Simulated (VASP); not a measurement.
# HgPd (P4/mmm) in VASP: notebook, part 2 of 2

VASP 6.6.1. The steps go on from the part before.

## (3) Single point, PBEsol (16.44 Å³/atom)

This run uses another cell than the first one, of 16.44 Å³/atom.

Input file INCAR:

```
  PREC = Accurate
  ENCUT = 520
  EDIFF = 1E-7
  ISMEAR = 0
  SIGMA = 0.1
  LREAL = F
  LASPH = T
  NELM = 100
  ALGO = Fast
  ISIF = 2
  LWAVE = F
  LCHARG = F
  GGA = PS
  NBANDS = 18
```

Input file KPOINTS:

```
regular mesh
0
Gamma
  14 14 12
```

Input file POSCAR:

```
HgPd
1.0
    2.9790649327      0.0000000000      0.0000000000
    0.0000000000      2.9790649327      0.0000000000
    0.0000000000      0.0000000000      3.7045556097
Hg Pd
1 1
Direct
    0.0000000000      0.0000000000      0.0000000000
    0.5000000000      0.5000000000      0.5000000000
```

Potentials or basis: VASP PAW PBE potentials, release 64 (Hg, Pd).

On the command line:

```console
$ cat potpaw_PBE.64/Hg/POTCAR potpaw_PBE.64/Pd/POTCAR > POTCAR
$ mpirun -np 1 vasp_std > vasp.out
```

OUTCAR:

```text
PREC = Accurate
   ENCUT = 520
   EDIFF = 1E-7
   ISMEAR = 0
   LREAL = F
   LASPH = T
   NELM = 100
   ISIF = 2
   GGA = PS

 ion  position               nearest neighbor table
   1  0.000  0.000  0.000-   2 2.81   2 2.81   2 2.81   2 2.81   2 2.81   2 2.81   2 2.81   2 2.81

   2  0.500  0.500  0.500-   1 2.81   1 2.81   1 2.81   1 2.81   1 2.81   1 2.81   1 2.81   1 2.81

  LATTYP: Found a simple tetragonal cell.
 ALAT       =     2.9790649327
 C/A-ratio  =     1.2435296623

  Lattice vectors:

 A1 = (   2.9790649327,   0.0000000000,   0.0000000000)
 A2 = (   0.0000000000,   2.9790649327,   0.0000000000)
 A3 = (   0.0000000000,   0.0000000000,   3.7045556097)

Analysis of symmetry for initial positions (statically):
=====================================================================
 Subroutine PRICEL returns:
 Original cell was already a primitive cell.

 Routine SETGRP: Setting up the symmetry group for a
 simple tetragonal supercell.

 Subroutine GETGRP returns: Found 16 space group operations
 (whereof 16 operations were pure point group operations)
 out of a pool of 16 trial point group operations.

The static configuration has the point symmetry D_4h.

Analysis of symmetry for dynamics (positions and initial velocities):
=====================================================================
 Subroutine PRICEL returns:
 Original cell was already a primitive cell.

 Routine SETGRP: Setting up the symmetry group for a
 simple tetragonal supercell.

 Subroutine GETGRP returns: Found 16 space group operations
 (whereof 16 operations were pure point group operations)
 out of a pool of 16 trial point group operations.

The dynamic configuration has the point symmetry D_4h.

 Subroutine INISYM returns: Found 16 space group operations
 (whereof 16 operations are pure point group operations),
 and found     1 'primitive' translations

----------------------------------------------------------------------------------------

                                     Primitive cell

  volume of cell :      32.8773

  direct lattice vectors                    reciprocal lattice vectors
     2.979064933  0.000000000  0.000000000     0.335675798  0.000000000  0.000000000
     0.000000000  2.979064933  0.000000000     0.000000000  0.335675798  0.000000000
     0.000000000  0.000000000  3.704555610     0.000000000  0.000000000  0.269937910

  length of vectors
     2.979064933  2.979064933  3.704555610     0.335675798  0.335675798  0.269937910

  position of ions in fractional coordinates (direct lattice)
     0.000000000  0.000000000  0.000000000
     0.500000000  0.500000000  0.500000000

  ion indices of the primitive-cell ions
   primitive index   ion index
                 1           1
                 2           2

----------------------------------------------------------------------------------------

 KPOINTS: regular mesh

Automatic generation of k-mesh.
 Grid dimensions read from file:
 generate k-points for:   14   14   12

 Generating k-lattice:

  Cartesian coordinates                     Fractional coordinates (reciprocal lattice)
     0.023976843  0.000000000  0.000000000     0.071428571  0.000000000  0.000000000
     0.000000000  0.023976843  0.000000000     0.000000000  0.071428571  0.000000000
     0.000000000  0.000000000  0.022494826     0.000000000  0.000000000  0.083333333

  Length of vectors
     0.023976843  0.023976843  0.022494826

  Shift w.r.t. Gamma in fractional coordinates (k-lattice)
     0.000000000  0.000000000  0.000000000

 Subroutine IBZKPT returns following result:
 ===========================================

 Found    252 irreducible k-points:

 Following reciprocal coordinates:
            Coordinates               Weight
  0.000000  0.000000  0.000000      1.000000
  0.071429  0.000000  0.000000      4.000000
  0.142857  0.000000  0.000000      4.000000
  0.214286  0.000000  0.000000      4.000000
  0.285714  0.000000  0.000000      4.000000
  0.357143  0.000000  0.000000      4.000000
[... 16 lines left out ...]
  0.285714  0.214286  0.000000      8.000000
  0.357143  0.214286  0.000000      8.000000
 [... further k-points ...]
   k-points           NKPTS =    252   k-points in BZ     NKDIM =    252   number of bands    NBANDS=     18
   number of dos      NEDOS =    301   number of ions     NIONS =      2
   total plane-waves  NPLWV =  16128
   dimension x,y,z NGX =    24 NGY =   24 NGZ =   28
   dimension x,y,z NGXF=    48 NGYF=   48 NGZF=   56
   ions per type =               1   1
   NGX,Y,Z   is equivalent  to a cutoff of  13.39, 13.39, 12.57 a.u.
   NGXF,Y,Z  is equivalent  to a cutoff of  26.79, 26.79, 25.13 a.u.
 SYSTEM =  unknown system
   PREC   = accura    normal or accurate (medium, high low for compatibility)
   ISTART =      0    job   : 0-new  1-cont  2-samecut
   ICHARG =      2    charge: 1-file 2-atom 10-const
   ISPIN  =      1    spin polarized calculation?
   LNONCOLLINEAR =      F non collinear calculations
   LSORBIT =      F    spin-orbit coupling
   LASPH  =      T    aspherical Exc in radial PAW
   ENCUT  =  520.0 eV  38.22 Ry    6.18 a.u.   5.54  5.54  6.89*2*pi/ulx,y,z
   NELM   =    100;   NELMIN=  2; NELMDL= -5     # of ELM steps
   EDIFF  = 0.1E-06   stopping-criterion for ELM
   LREAL  =      F    real-space projection
   EDIFFG = 0.1E-05   stopping-criterion for IOM
   NSW    =      0    number of steps for IOM
   IBRION =     -1    ionic relax: 0-MD 1-quasi-New 2-CG
   NFREE  =      0    steps in history (QN), initial steepest desc. (CG)
   ISIF   =      2    stress and relaxation
   ISYM   =      2    0-nonsym 1-usesym 2-fastsym
   POTIM  = 0.5000    time-step for ionic-motion
   TEBEG  =    0.0;   TEEND  =   0.0 temperature during run
   PSTRESS=    0.0 pullay stress
   NELECT =      22.0000    total number of electrons
   NUPDOWN=      -1.0000    fix difference up-down
   EMIN   =  10.00;   EMAX   =-10.00  energy-range for DOS
   EFERMI =   0.00;   METHOD = LEGACY
   ISMEAR =     0;   SIGMA  =   0.10  broadening in eV -4-tet -1-fermi 0-gaus
   EFERMI_NEDOS =   21; number of points for ismear=-14 and -15
   IALGO  =     68    algorithm
   IMIX   =      4    mixing-type and parameters
     AMIX     =   0.40;   BMIX     =  1.00
     AMIX_MAG =   1.60;   BMIX_MAG =  1.00
  volume/ion in A,a.u.               =      16.44       110.93
  Fermi-wavevector in a.u.,A,eV,Ry     =   1.431914  2.705926 27.897096  2.050379
  Thomas-Fermi vector in A             =   2.551599
   LORBIT       =      0    0 simple, 1 ext, 2 COOP (PROOUT), +10 PAW based schemes
   GGA     = PS    functional components
   LHFCALC =     F    Hartree Fock is set to
   AEXX    =    0.0000 exact exchange contribution
   IVDW    =     0    specifies the selected vdW correction
   LEPSILON=     F    determine dielectric tensor
   LRPA    =     F    only Hartree local field effects (RPA)
 non-spin polarized calculation
 RMM-DIIS sequential band-by-band and
 Gauss-broadening in eV      SIGMA  =   0.10
  energy-cutoff  :      520.00
  volume of cell :       32.88
 maximum number of plane-waves:       918
 NGX is ok and might be reduce to    24
   NGX = 11   NGY = 11   NGZ = 13

 number of electron      21.9999997 magnetization

 Free energy of the ion-electron system (eV)
  ---------------------------------------------------
  ext. energy  EPLUGINS =         0.00000000
  ---------------------------------------------------
  free energy    TOTEN  =        -6.96261329 eV

  energy without entropy =       -6.96051612  energy(sigma->0) =       -6.96156470

 E-fermi :   7.1834     XC(G=0): -12.9140

 val. band max:        7.1598125120   @ k =   0.4286   0.0714   0.4167
 cond. band min:       7.2021324392   @ k =   0.5000   0.0000   0.2500
 fundamental gap:      0.0423199272
 Fermi energy:         7.1833559237

 k-point     1 :       0.0000    0.0000    0.0000
  band No.  band energies     occupation
      1      -2.9099      2.00000
      2      -1.6251      2.00000
      3      -1.2994      2.00000
      4       0.1075      2.00000
      5       0.1075      2.00000
      6       0.6699      2.00000
[... 10 lines left out ...]
     17      22.7884      0.00000
     18      24.0948      0.00000
[... 463 lines left out ...]
 k-point    24 :       0.3571    0.2143    0.0000
  band No.  band energies     occupation
      1      -0.9085      2.00000
      2      -0.6563      2.00000
      3      -0.6291      2.00000
      4      -0.3304      2.00000
      5      -0.2086      2.00000
      6       1.3391      2.00000
[... 10 lines left out ...]
     17      20.5539      0.00000
     18      21.1512      0.00000

 [... further k-points ...]

------------------------ aborting loop because EDIFF is reached ----------------------------------------

  FORCE on cell =-STRESS in cart. coord.  units (eV):
  Direction    XX          YY          ZZ          XY          YZ          ZX
  --------------------------------------------------------------------------------------
  -------------------------------------------------------------------------------------
  Total        1.2395160      1.2395160      1.2661980      0.0000000      0.0000000      0.0000000
  in kB       60.4041340     60.4041340     61.7044044      0.0000000      0.0000000      0.0000000
  external PRESSURE =      60.8375575 kB  Pullay stress =       0.0000000 kB

 VOLUME and BASIS-vectors are now :
 -----------------------------------------------------------------------------
  energy-cutoff  :      520.00
  volume of cell :       32.88
      direct lattice vectors                 reciprocal lattice vectors
     2.979064933  0.000000000  0.000000000     0.335675798  0.000000000  0.000000000
     0.000000000  2.979064933  0.000000000     0.000000000  0.335675798  0.000000000
     0.000000000  0.000000000  3.704555610     0.000000000  0.000000000  0.269937910

 POSITION                                       TOTAL-FORCE (eV/Angst)
 -----------------------------------------------------------------------------------
      0.00000      0.00000      0.00000         0.000000      0.000000      0.000000
      1.48953      1.48953      1.85228         0.000000      0.000000      0.000000
 -----------------------------------------------------------------------------------
    total drift:                                0.000000      0.000000     -0.000000

  FREE ENERGIE OF THE ION-ELECTRON SYSTEM (eV)
  ---------------------------------------------------
  free  energy   TOTEN  =        -6.9626132892 eV

  energy  without entropy=       -6.9605161189  energy(sigma->0) =       -6.96156470
```

stdout:

```text
POSCAR found type information on POSCAR HgPd
 POSCAR found :  2 types and       2 ions
 scaLAPACK will be used
 -----------------------------------------------------------------------------
|                                                                             |
|                                                                             |
|     You enforced a specific xc type in the INCAR file but a different       |
|     I HOPE YOU KNOW WHAT YOU ARE DOING!                                     |
|                                                                             |
 -----------------------------------------------------------------------------

 LDA part: xc-table for (Slater+PW92), standard interpolation
 POSCAR, INCAR and KPOINTS ok, starting setup
 FFT: planning ... GRIDC
 FFT: planning ... GRID_SOFT
 FFT: planning ... GRID
 WAVECAR not read
 entering main loop
```

It took 42 s on 1 thread of Intel Xeon 6975P-C (Granite Rapids), shared host; peak memory 0.27 GiB.

Results:

| Item | Value |
| --- | --- |
| Free energy | -6.9626 eV |
| Pressure | 6.1 GPa |
| Band gap on the k mesh | zero (bands 11 and 12 overlap by 4.03 eV) |

Caveat: the cell stands under pressure; the PAW data sets were made with another functional, which shifts forces and pressure a little; spin-orbit coupling is left out, which moves the levels of the heavy elements.

## (4) Single point, PBEsol

This run uses another cell than the first one, of 16.95 Å³/atom.

Input file INCAR:

```
SYSTEM = HgPd
ALGO     = Fast           ! electronic algorithm
EDIFF    = 1E-6           ! SCF threshold, eV
ENCUT    = 520            ! plane-wave cutoff, eV
GGA      = PS             ! functional
ISIF     = 2              ! what is computed and relaxed
ISMEAR   = 0              ! smearing method
LASPH    = .True.         ! aspherical terms in the spheres
LCHARG   = .False.        ! write CHGCAR
LREAL    = .False.        ! projectors in reciprocal space
LWAVE    = .False.        ! write WAVECAR
NBANDS   = 18             ! bands
NELM     = 60             ! most SCF steps
PREC     = Accurate       ! precision mode
SIGMA    = 0.1            ! smearing width, eV
```

Input file KPOINTS:

```
k-points
0
Gamma
  14 14 12
  0 0 0
```

Input file POSCAR:

```
HgPd
1.0
    3.0094656542      0.0000000000      0.0000000000
    0.0000000000      3.0094656542      0.0000000000
    0.0000000000      0.0000000000      3.7423598086
Hg Pd
1 1
Direct
    0.0000000000      0.0000000000      0.0000000000
    0.5000000000      0.5000000000      0.5000000000
```

On the command line:

```console
$ cat potpaw_PBE.64/Hg/POTCAR potpaw_PBE.64/Pd/POTCAR > POTCAR
$ mpirun -np 1 vasp_std > vasp.out
```

It took 33 s on 1 thread of Intel Xeon 6975P-C (Granite Rapids), shared host; peak memory 0.27 GiB.

Results (log left out):

* Free energy: -6.9853 eV
* Pressure: 1.0 GPa
* Band gap on the k mesh: zero (bands 11 and 12 overlap by 3.94 eV)

Stress tensor (GPa, compression positive):
```
0.92 0.00 0.00
0.00 0.92 0.00
0.00 0.00 1.04
```

Levels at points of the mesh, in eV from the Fermi level:
| k point | band 8 | band 9 | band 10 | band 11 | band 12 | band 13 | band 14 | band 15 |
| --- | --- | --- | --- | --- | --- | --- | --- | --- |
| (0.00, 0.00, 0.00) | -2.75 | -1.50 | -1.50 | -1.33 | 2.38 | 8.16 | 8.35 | 8.35 |
| (0.50, 0.00, 0.00) | -3.54 | -3.47 | -2.41 | -1.94 | 0.29 | 9.68 | 10.01 | 10.88 |
| (0.50, 0.50, 0.00) | -1.67 | -1.67 | -0.77 | -0.04 | -0.04 | 3.26 | 6.48 | 10.12 |
| (0.00, 0.00, 0.50) | -3.82 | -2.35 | -2.35 | -1.96 | -1.49 | 12.93 | 12.93 | 14.28 |
| (0.50, 0.00, 0.50) | -1.69 | -1.59 | -1.48 | -1.34 | -0.88 | 1.95 | 4.46 | 13.77 |
| (0.50, 0.50, 0.50) | -4.07 | -1.70 | -0.77 | 1.65 | 5.40 | 5.40 | 6.40 | 6.40 |

Caveat: the PAW data sets were made with another functional, which shifts forces and pressure a little; spin-orbit coupling is left out, which moves the levels of the heavy elements.

## (5) Summary

| cell | further INCAR settings | gap on the mesh (eV) | pressure (GPa) |
| --- | --- | --- | --- |
| a = 2.948, b = 2.948, c = 3.666 Å, 2 atoms | ALGO = Fast; EDIFF = 1e-06; NBANDS = 18 | none | 12.2 |
| a = 2.979, b = 2.979, c = 3.705 Å, 2 atoms | ALGO = Fast; EDIFF = 1e-07; NBANDS = 18 | none | 6.1 |
| a = 3.009, b = 3.009, c = 3.742 Å, 2 atoms | ALGO = Fast; EDIFF = 1e-06; NBANDS = 18 | none | 1.0 |

Alike in all rows: task single point; level PBEsol; potentials or basis VASP PAW PBE potentials, release 64 (Hg, Pd); no spin polarisation; k mesh 14 × 14 × 12; cutoff (eV) 520; smearing gaussian 0.1 eV.

Caveats: the PAW data sets were made with another functional, which shifts forces and pressure a little; spin-orbit coupling is left out, which moves the levels of the heavy elements; the cell stands under pressure (at least some runs).

Absolute energies hang on the potentials; compare differences alone.
